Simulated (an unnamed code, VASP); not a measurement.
**Zr2Ga in two plane-wave programs**

Wanted: the spread between two codes on one cell, functional and k mesh. The cell is taken from a series of runs on this material, whose earlier steps may have relaxed, scaled, displaced or heated it; both programs get it as it stands.

Program: the unnamed code. Level of theory: plane waves, with VASP 6.6.1 beside it; PBE. Results are calculated unless marked as measured.

### 1. Starting point

It takes space group I4/mcm (No. 140, tetragonal). Conventional cell: a = 6.708 Å, b = 6.708 Å, c = 5.437 Å, α = 90.00°, β = 90.00°, γ = 90.00°. Nearest to Zr lie 4 Ga at 2.88 Å and 1 Zr at 2.93 Å. Nearest to Ga lie 2 Ga at 2.72 Å and 8 Zr at 2.88 Å. Farther neighbours are not listed.

### 2. The unnamed code: relaxation of cell and atoms, PBE

The unnamed code runs on its default PAW (the set named soft_2) files.

The relaxed volume is the usual yardstick between codes: in a stiff, nearly cubic crystal its relative difference is about their pressure difference at one cell divided by the bulk modulus.

input.yaml reads:

```yaml
crystal:
  lattice:
    - [-3.354, 3.354, 2.7185]
    - [3.354, -3.354, 2.7185]
    - [3.354, 3.354, -2.7185]
  atoms:
    - { symbol: Zr, position: [0.6543, 0.1543, 0.8086] }
    - { symbol: Zr, position: [0.1543, 0.3457, 0.5] }
    - { symbol: Zr, position: [0.3457, 0.8457, 0.1914] }
    - { symbol: Zr, position: [0.8457, 0.6543, 0.5] }
    - { symbol: Ga, position: [0.25, 0.25, 0.0] }
    - { symbol: Ga, position: [0.75, 0.75, 0.0] }
kpoints:
  mp_grid: { grid: [8, 8, 8] }
hamiltonian:
  xc: pbe
scf:
  occupations: { method: gaussian, width: 0.1 }
output:
  forces: true
  stress: true
  eigenvalues: true
relax:
  adjacent_minimum: "off"
  f_tol: 0.005
  max_steps: 60
  cell: { stress_tol: 0.03 }
```

Run with:

```bash
dft run input.yaml --threads 4 --pin off --max-ram 16384MiB --backend cpu --events-out ev --progress --plain --runs-dir out
```

Numbers of over 12 decimals in the logs are rounded to 6 here.

The log of the run:

```text
Engine: dft, aarch64-unknown-linux-gnu
Pseudopotentials: kind: paw
Pseudopotential: Zr, paw, valence charge 12, recommended cutoff 420 eV (normal), Zr.paw
Pseudopotential: Ga, paw, valence charge 13, recommended cutoff 420 eV (normal), Ga.paw
Functional definition: PBE
  parameter kappa = 0.804
  parameter beta = 0.066725
  exchange = pbe_x(kappa = kappa, mu = beta*pi^2/3)
  correlation = pbe_c(beta = beta)
Crystal: 6 atoms, lattice volume = 122.325 Å³
Basis set: ecut = 420 eV, 2369 PW (Γ), exchange–correlation on 80×80×80 points (8 copies of the dense FFT grid, shifted against one another)
Bands: 45, of which v1, the nominal top of the filled ones, is band 37 counted from 1 (36 counted from 0)
Symmetry: 16 space group operations
Space group: I4/mcm (ITA 140), of the structure as read, at distance tolerance 5.0e-5 Å
k-points: 59 of 512
Non-local potential: Zr, projectors of the file, l = 0: 3, l = 1: 2, l = 2: 2, l = 3: 2
Non-local potential: Ga, projectors of the file, l = 0: 2, l = 1: 2, l = 2: 3, l = 3: 1
PAW form: soft (Blöchl's): semilocal exchange-correlation on the pseudo side does not see the compensation charge
PAW one-centre angular grid: Zr, 590 points (default); XC on 64 Gauss nodes
PAW one-centre angular grid: Ga, 590 points (default); XC on 64 Gauss nodes
Initial density: superposition of atomic densities (neutral atoms: chi_scale 0, normalization atom), corrected by the library's trained network
Initial wavefunctions: pseudopotential atomic-orbital guess
Functional: x = pbe(κ = 0.804, μ = 0.219515), c = pbe(β = 0.066725)
SCF iter   1: F=—  HF=-24304.227115 eV  |F-HF|=—  |Δ(HF+E_count)|=         —  Δρ=3.28e-3  dr2=1.46e-2  ethr=1.77e-3  ⟨swp⟩=5.4  Hψ=10370  notcnv=0
preconditioner: auto → Kerker (q_TF=auto, 2.509 Å⁻¹)  [metal: Δε(μ)=0.010 eV  Ē_g=16.406 eV  σ=0.100 eV  W_gap=0.05  n_scr=34 (ndim 8)  ℏωp=27.3 eV  f_vac=0.000  D(μ)=4.96/eV (n_scr^D=46)]
SCF iter   2: F=—  HF=-24304.225180 eV  |F-HF|=—  |Δ(HF+E_count)|=   1.94e-3  Δρ=1.95e-3  dr2=5.34e-3  ethr=1.97e-5  ⟨swp⟩=1.3  Hψ=3156  notcnv=0
SCF iter   3: F=—  HF=-24304.224548 eV  |F-HF|=—  |Δ(HF+E_count)|=   6.32e-4  Δρ=2.98e-4  dr2=9.27e-5  ethr=7.22e-6  ⟨swp⟩=2.0  Hψ=3121  notcnv=0
SCF iter   4: F=—  HF=-24304.224521 eV  |F-HF|=—  |Δ(HF+E_count)|=   2.68e-5  Δρ=1.57e-4  dr2=2.14e-5  ethr=1.25e-7  ⟨swp⟩=2.0  Hψ=4384  notcnv=0
SCF iter   5: F=—  HF=-24304.224507 eV  |F-HF|=—  |Δ(HF+E_count)|=   1.41e-5  Δρ=5.68e-5  dr2=3.22e-6  ethr=2.89e-8  ⟨swp⟩=2.0  Hψ=3748  notcnv=0
SCF iter   6: F=—  HF=-24304.224507 eV  |F-HF|=—  |Δ(HF+E_count)|=   2.39e-8  Δρ=1.25e-5  dr2=1.94e-7  ethr=4.35e-9  ⟨swp⟩=2.5  Hψ=3819  notcnv=0
SCF iter   7: F=-24304.224507 eV  HF=-24304.224507 eV  |F-HF|=1.45e-9  |Δ(HF+E_count)|=   2.87e-9  Δρ=2.06e-6  dr2=5.16e-9  ethr=1.35e-10  ⟨swp⟩=8.2  Hψ=9026  notcnv=0
SCF 1 converged in 7 iterations: F = -24304.224507 eV  dr2 = 5.16e-9
  greatest PAW one-centre occupation: 0.996 electrons in one spin orbital (limit 2), on the Zr atom at site 2 (counted from 0), in its partial waves of l = 0
relax step   1: F+E_penalty+E_count = -24304.22450688 eV  Δ(F+E_penalty+E_count) = +0.000e0 eV  max|allowed force component| = 4.818e-2 eV/Å  Δτ_max = 0.0000 Å  P = +0.521 GPa  Ω = 122.325 Å³  (7 SCF iters, dr2 threshold 1.00e-7 eV, accepted)
[...]
relax step   2: F+E_penalty+E_count = -24304.22191429 eV  Δ(F+E_penalty+E_count) = +2.593e-3 eV  max|allowed force component| = 8.483e-2 eV/Å  Δτ_max = 0.0162 Å  P = -0.687 GPa  Ω = 123.567 Å³  energy of the carried Pulay correction = -2.212e-4 eV  (5 SCF iters, dr2 threshold 6.00e-7 eV, rejected (line search))
[...]
relax step   3: F+E_penalty+E_count = -24304.22608261 eV  Δ(F+E_penalty+E_count) = -1.576e-3 eV  max|allowed force component| = 8.791e-4 eV/Å  Δτ_max = 0.0057 Å  P = -0.012 GPa  Ω = 122.869 Å³  energy of the carried Pulay correction = -9.720e-5 eV  (8 SCF iters, accepted)
[...]
relax step   4: F+E_penalty+E_count = -24304.22617713 eV  Δ(F+E_penalty+E_count) = -9.452e-5 eV  max|allowed force component| = 8.794e-4 eV/Å  Δτ_max = 0.0000 Å  P = -0.011 GPa  Ω = 122.869 Å³  stress off target by 1.46e-2 GPa  SCF on the basis re-selected at this cell (its energy is not comparable with the rows above)  (5 SCF iters)
basis re-selected at this cell: Δ(F+E_penalty+E_count) = -9.452e-5 eV, ΔP = +0.000 GPa vs the last step (what re-selecting the basis moved, of the pressure what is left beyond the Pulay correction that the steps carried, after the strain that the cell walked since its last selection, with what the two solves' SCF thresholds leave and, on support functions, any second-order correction that the steps lacked; it is no m [...]
SCF converged after 5 iterations
Free energy (F): -24304.226177 eV
Harris-Foulkes:  -24304.226177 eV  (|F-HF|=7.28e-12)
Internal energy: -24304.201879 eV  (E = F + TS)
E sigma→0 (E₀):  -24304.214028 eV
Entropy (-TS):   -0.024298 eV (-4.050 meV/atom)
Fermi energy:    13.089956 eV
--- Per-component energies (eV) ---
  E_band       = -373.281421
  E_kinetic    = 1563.405451
  E_local      = -6148.711971  (includes V_loc(G=0)·N_el)
  E_nonlocal   = 1162.082434
  E_hartree    = 2531.955069
  E_xc         = -787.671468
  E_vxc        = -883.361605  (∫ρ·V_xc dr)
  E_paw        = -15785.889077  (= ΣΔE_a)
  E_vpaw       = -1130.605632  (= ΣTr[D̂ρ^β])
  E_aug_tail   = -0.000110  (compensation charges beyond the density's cutoff)
  E_ewald      = -6839.372208
  E_smearing   = -0.024298  (= −TS)
  E_closure    = -0.000000  (closes the sum)
  Σ components = -24304.226177   (vs F -24304.226177, Δ=0.00e0)
--- Forces (eV/Å), atoms counted from 1 ---
  atom   1  Zr    -0.00087945    -0.00087945     0.00000000
  atom   2  Zr     0.00087945    -0.00087945     0.00000000
  atom   3  Zr     0.00087945     0.00087945     0.00000000
  atom   4  Zr    -0.00087945     0.00087945     0.00000000
  atom   5  Ga     0.00000000    -0.00000000     0.00000000
  atom   6  Ga     0.00000000     0.00000000     0.00000000
  max |Σ_I F_I| component: 3.99e-17 eV/Å
--- Stress (GPa, compression-positive) ---
       -0.009901       0.000000       0.000000
        0.000000      -0.009901       0.000000
        0.000000       0.000000      -0.014632
  P = ⅓ Tr σ = -0.0115 GPa (-0.115 kbar)
--- Band table (eV; the first three rows and the last of 59) ---
  k-point 0: bands = [... 33 lower, 12.2789, 12.2789, 12.5852, 12.5852, 12.8141, 14.6454, 14.7337, 15.2468, ... 4 higher]
  k-point 1: bands = [... 33 lower, 12.1727, 12.2612, 12.5132, 12.6561, 12.8289, 14.6750, 14.8143, 15.1731, ... 4 higher]
  k-point 2: bands = [... 33 lower, 12.2161, 12.3172, 12.4726, 12.7458, 12.8163, 14.6926, 14.9007, 14.9278, ... 4 higher]
  k-point 58: bands = [... 33 lower, 12.0946, 12.6658, 12.7404, 13.2860, 13.5893, 13.9689, 13.9689, 14.7513, ... 4 higher]
--- Relaxed structure (3 steps of the walk, 2 accepted, 1 SCFs on fresh bases) ---
  F+E_penalty+E_count = -24304.22617713 eV   max|allowed force component| = 8.794e-4 eV/Å   (the final SCF, on the basis selected at the relaxed cell)
  cell:  # Å, volume = 122.8693 Å³
    - [-3.358309, 3.358309, 2.723591]
    - [3.358309, -3.358309, 2.723591]
    - [3.358309, 3.358309, -2.723591]
  atoms:
    - { symbol: Zr, position: [0.653699, 0.153699, 0.807398] }
    - { symbol: Zr, position: [0.153699, 0.346301, 0.5] }
    - { symbol: Zr, position: [0.346301, 0.846301, 0.192602] }
    - { symbol: Zr, position: [0.846301, 0.653699, 0.5] }
    - { symbol: Ga, position: [0.25, 0.25, 0] }
    - { symbol: Ga, position: [0.750000, 0.750000, 0] }
```

Elapsed: 22 s, on 4 threads of Arm Neoverse V2, shared host; peak memory 0.64 GiB.

The column dr2 measures how far the density is from self-consistency, as an energy; F and HF (Harris–Foulkes) agree once it is small.

### 3. VASP: relaxation of cell and atoms, PBE

The same cell, functional, mesh and smearing now go to VASP, with its own data sets.

Lines of VASP's logs that name or quote its potential files are left out.

INCAR reads:

```
SYSTEM = Zr2Ga
PREC = Accurate
ENCUT = 500
EDIFF = 1E-07
NELM = 120
ISMEAR = 0
SIGMA = 0.1
LREAL = .FALSE.
ALGO = Normal
GGA = PE
NBANDS = 45
LASPH = .TRUE.
LORBIT = 11
LWAVE = .FALSE.
LCHARG = .FALSE.
ISIF = 3
IBRION = 2
NSW = 80
EDIFFG = -0.005
GGA_COMPAT = .FALSE.
NELMIN = 4
KPAR = 2
```

POSCAR reads:

```
Zr2Ga
1.0
   -3.3540000000      3.3540000000      2.7185000000
    3.3540000000     -3.3540000000      2.7185000000
    3.3540000000      3.3540000000     -2.7185000000
Zr Ga
4 2
Direct
    0.6542999404      0.1542999404      0.8085998807
    0.1542999404      0.3457000596      0.5000000000
    0.3457000596      0.8457000596      0.1914001193
    0.8457000596      0.6542999404      0.5000000000
    0.2500000000      0.2500000000      0.0000000000
    0.7500000000      0.7500000000      0.0000000000
```

KPOINTS reads:

```
Automatic mesh
0
Gamma
8 8 8
0 0 0
```

Potentials, in the order of the species: Zr_sv and Ga_d (PBE family, release 64).

Run with:

```bash
mpirun -np 2 vasp_std
```

The log of the run:

```text
[banner, memory and clock lines left out]
running    2 mpi-ranks, on    1 nodes
 distrk:  each k-point on    1 cores,    2 groups
 distr:  one band on    1 cores,    1 groups

 POSCAR found type information on POSCAR ZrGa
 POSCAR found :  2 types and       6 ions
 LDA part: xc-table for (Slater+PW92), standard interpolation
 POSCAR, INCAR and KPOINTS ok, starting setup
 FFT: planning ... GRIDC
 FFT: planning ... GRID_SOFT
 FFT: planning ... GRID
 WAVECAR not read
 entering main loop
       N       E                     dE             d eps       ncg     rms          rms(c)
DAV:   1     0.101172982222E+04    0.10117E+04   -0.34696E+04  5694   0.224E+03
DAV:   2     0.946576338028E+02   -0.91707E+03   -0.89206E+03  6011   0.670E+02
DAV:   3    -0.304482759988E+02   -0.12511E+03   -0.12136E+03  6985   0.202E+02
DAV:   4    -0.442030872047E+02   -0.13755E+02   -0.13484E+02  7900   0.545E+01
DAV:   5    -0.452381266443E+02   -0.10350E+01   -0.10327E+01  9040   0.122E+01    0.215E+01
DAV:   6    -0.429498410109E+02    0.22883E+01   -0.62790E+00  6046   0.108E+01    0.754E+00
DAV:   7    -0.427155397650E+02    0.23430E+00   -0.20432E+00  7868   0.670E+00    0.192E+00
DAV:   8    -0.427183907490E+02   -0.28510E-02   -0.15792E-01  7644   0.184E+00    0.911E-01
DAV:   9    -0.427198619612E+02   -0.14712E-02   -0.25882E-02  7164   0.101E+00    0.286E-01
DAV:  10    -0.427197971600E+02    0.64801E-04   -0.51805E-03  7406   0.361E-01    0.368E-02
DAV:  11    -0.427197849938E+02    0.12166E-04   -0.29544E-04  7828   0.105E-01    0.112E-02
DAV:  12    -0.427197841484E+02    0.84536E-06   -0.23735E-05  8073   0.237E-02    0.550E-03
DAV:  13    -0.427197835380E+02    0.61047E-06   -0.32262E-06  7588   0.106E-02    0.146E-03
DAV:  14    -0.427197834505E+02    0.87493E-07   -0.35143E-07  5580   0.286E-03
   1 F= -.42719783E+02 E0= -.42707486E+02  d E =-.427198E+02
[...]
2 F= -.42720254E+02 E0= -.42707767E+02  d E =-.470283E-03
[...]
3 F= -.42721625E+02 E0= -.42709228E+02  d E =-.184149E-02
[...]
4 F= -.42721878E+02 E0= -.42709588E+02  d E =-.253515E-03
 trial-energy change:   -0.000254  1 .order   -0.000253   -0.000334   -0.000173
 step:   1.8764(harm=  1.8764)  dis= 0.00283  next Energy=   -42.721970 (dE=-0.345E-03)
 bond charge predicted
       N       E                     dE             d eps       ncg     rms          rms(c)
DAV:   1    -0.427218745978E+02    0.38461E-05   -0.81977E-02  5325   0.174E+00    0.106E-01
DAV:   2    -0.427219828805E+02   -0.10828E-03   -0.26989E-03  6525   0.351E-01    0.392E-02
DAV:   3    -0.427219624732E+02    0.20407E-04   -0.15332E-04  8279   0.717E-02    0.151E-02
DAV:   4    -0.427219637231E+02   -0.12499E-05   -0.15398E-05  7664   0.168E-02    0.906E-03
DAV:   5    -0.427219660601E+02   -0.23370E-05   -0.23511E-06  7198   0.619E-03    0.355E-03
DAV:   6    -0.427219672430E+02   -0.11828E-05   -0.51885E-07  5459   0.348E-03    0.127E-03
DAV:   7    -0.427219676389E+02   -0.39594E-06   -0.93810E-08  3634   0.211E-03    0.242E-04
DAV:   8    -0.427219676577E+02   -0.18848E-07   -0.31674E-08  3390   0.137E-03
   5 F= -.42721968E+02 E0= -.42709791E+02  d E =-.342715E-03
 curvature:  -0.99 expect dE=-0.572E-05 dE for cont linesearch -0.572E-07
 trial: gam= 0.02729 g(F)=  0.612E-08 g(S)=  0.580E-05 ort =-0.474E-05 (trialstep = 0.110E+01)
 search vector abs. value=  0.584E-05
 reached required accuracy - stopping structural energy minimisation
```

Parts of OUTCAR (step 3):

```text
ion  position               nearest neighbor table
   1  0.654  0.154  0.809-   5 2.88   6 2.88   5 2.88   6 2.88   3 2.93   3 3.27   3 3.27   4 3.42
                             2 3.42   2 3.42   4 3.42   4 3.59   2 3.59   2 3.59   4 3.59
   2  0.154  0.346  0.500-   6 2.88   6 2.88   5 2.88   5 2.88   4 2.93   4 3.27   4 3.27   3 3.42
                             1 3.42   1 3.42   3 3.42   1 3.59   3 3.59   1 3.59   3 3.59
   3  0.346  0.846  0.191-   5 2.88   6 2.88   5 2.88   6 2.88   1 2.93   1 3.27   1 3.27   2 3.42
                             4 3.42   4 3.42   2 3.42   4 3.59   2 3.59   4 3.59   2 3.59
   4  0.846  0.654  0.500-   5 2.88   5 2.88   6 2.88   6 2.88   2 2.93   2 3.27   2 3.27   3 3.42
                             1 3.42   1 3.42   3 3.42   1 3.59   3 3.59   3 3.59   1 3.59
   5  0.250  0.250  0.000-   6 2.72   6 2.72   4 2.88   4 2.88   2 2.88   2 2.88   1 2.88   3 2.88
                             3 2.88   1 2.88
   6  0.750  0.750  0.000-   5 2.72   5 2.72   2 2.88   2 2.88   4 2.88   4 2.88   3 2.88   1 2.88
                             1 2.88   3 2.88

  LATTYP: Found a body centered tetragonal cell.
 ALAT       =     6.7080000000
 C/A-ratio  =     0.8105247466

 Subroutine GETGRP returns: Found 16 space group operations
 (whereof  8 operations were pure point group operations)

The static configuration has the point symmetry C_4h.
 The point group associated with its full space group is D_4h.

 Found     59 irreducible k-points:

   k-points           NKPTS =     59   k-points in BZ     NKDIM =     59   number of bands    NBANDS=     45

   dimension x,y,z NGX =    40 NGY =   40 NGZ =   40
   dimension x,y,z NGXF=    80 NGYF=   80 NGZF=   80

   ENCUT  =  500.0 eV  36.75 Ry    6.06 a.u.   9.97  9.97  9.97*2*pi/ulx,y,z

   NELECT =      74.0000    total number of electrons

 k-points in reciprocal lattice and weights: Automatic mesh
   0.00000000  0.00000000  0.00000000       0.002
   0.12500000  0.00000000  0.00000000       0.016
   0.25000000  0.00000000  0.00000000       0.016
   0.37500000  0.00000000  0.00000000       0.016
   0.50000000  0.00000000  0.00000000       0.008
   0.12500000  0.12500000  0.00000000       0.016
   0.25000000  0.12500000  0.00000000       0.031
   0.37500000  0.12500000  0.00000000       0.031
   0.50000000  0.12500000  0.00000000       0.031
[...]
-0.37500000 -0.37500000  0.37500000       0.004
   0.50000000  0.50000000  0.50000000       0.002

 average (electrostatic) potential at core
       1 -75.2544       2 -75.2544       3 -75.2544       4 -75.2544       5 -61.3316
       6 -61.3316

 E-fermi :   8.0125

 k-point     1 :       0.0000    0.0000    0.0000
  band No.  band energies     occupation
    ...
     34       7.2028      2.00000
     35       7.2028      2.00000
     36       7.5082      2.00000
     37       7.5082      2.00000
     38       7.7368      1.99990
     39       9.5654      0.00000
     40       9.6543      0.00000
     41      10.1702      0.00000
     42      10.2387      0.00000
     43      10.2387      0.00000
    ...

 k-point     2 :       0.1250    0.0000    0.0000
  band No.  band energies     occupation
    ...
     34       7.2058      2.00000
     35       7.2425      2.00000
     36       7.5116      2.00000
     37       7.5483      2.00000
     38       7.9771      1.38309
     39       9.5384      0.00000
     40       9.5487      0.00000
     41       9.9408      0.00000
     42      10.2946      0.00000
     43      10.3227      0.00000
    ...

 k-point     3 :       0.2500    0.0000    0.0000
  band No.  band energies     occupation
    ...
     33       7.1265      2.00000
     34       7.2873      2.00000
     35       7.3878      2.00000
     36       7.4373      2.00000
     37       7.6193      2.00000
     38       8.2998      0.00005
     39       9.1506      0.00000
     40       9.4309      0.00000
     41       9.4537      0.00000
     42      10.5612      0.00000
    ...

  Total        0.0115825      0.0115825     -0.0212855      0.0000000      0.0000000      0.0000000
  in kB        0.1508717      0.1508717     -0.2772604      0.0000000      0.0000000      0.0000000
  external PRESSURE =       0.0081610 kB  Pullay stress =       0.0000000 kB

  energy-cutoff  :      500.00
  volume of cell :      123.00
      direct lattice vectors                 reciprocal lattice vectors
    -3.359454274  3.359454274  2.724634607     0.000000000  0.148833697  0.183510845
     3.359454274 -3.359454274  2.724634607     0.148833697  0.000000000  0.183510845
     3.359454274  3.359454274 -2.724634607     0.148833697  0.148833697  0.000000000

 POSITION                                       TOTAL-FORCE (eV/Angst)
 -----------------------------------------------------------------------------------
      1.03262      4.39207      0.00000         0.000126      0.000126     -0.000000
      2.32683      1.03262      0.00000        -0.000126      0.000126      0.000000
      2.32683     -1.03262      2.72463        -0.000126     -0.000126      0.000000
      1.03262      2.32683      2.72463         0.000126     -0.000126     -0.000000
      0.00000      0.00000      1.36232         0.000000      0.000000      0.000000
      0.00000      0.00000      4.08695         0.000000      0.000000     -0.000000
 -----------------------------------------------------------------------------------
    total drift:                                0.000000     -0.000000     -0.000000

  FREE ENERGIE OF THE ION-ELECTRON SYSTEM (eV)
  ---------------------------------------------------
  free  energy   TOTEN  =       -42.7219676577 eV

  energy  without entropy=      -42.6976141017  energy(sigma->0) =      -42.70979088

 reached required accuracy - stopping structural energy minimisation

 total charge
# of ion       s       p       d       tot
------------------------------------------
    1        2.190   5.974   1.586   9.750
    2        2.190   5.974   1.586   9.750
    3        2.190   5.974   1.586   9.750
    4        2.190   5.974   1.586   9.750
    5        0.931   0.947   9.947  11.825
    6        0.931   0.947   9.947  11.825
--------------------------------------------------
tot         10.619  25.790  26.240  62.649

[... 3 further parts left out ...]
```

The run keeps the 16 symmetry operations of its start, so it cannot find a distortion of lower symmetry.

### 4. Side by side

Known differences besides the potentials themselves: the cutoff is 420 eV in the unnamed code and 500 eV in VASP; the unnamed code adds a Pulay correction to the stress that steers its cell, VASP none. Total energies have different zeros and are not compared.

Both answers:

```tsv
quantity	unnamed code	VASP	difference
volume (Å³)	122.87	123.00	-0.11 %
edge a after relaxation, in the typed setting (Å)	5.475	5.477	-0.03 %
```

### 5. Results

| Property | Result |
| --- | --- |
| difference in volume (relaxation of cell and atoms, PBE) | -0.11 % |

In words: The difference in volume is -0.11 % (relaxation of cell and atoms, PBE), within the 1.2 % picked in this series as the mark of a large difference, as far as the stopping tolerances let one tell. Such differences can come from data sets, numerical settings and the points named under the comparisons, not from the functional's error against experiment.

[Lines on the potential files, build, host, timing and source positions are cut from VASP's logs without a mark.]

[Logs are printed without paths, hosts, clocks, repeated set-up lines and the standing remarks that a program may print on its own settings, such as how far it seeks lower states.]

[Hosts, paths, dates, database ids (printed as entryN), source tags and the programs' standing remarks are cut or masked in the printed files.]

[VASP runs that did not converge can be left out without a line of their own.]
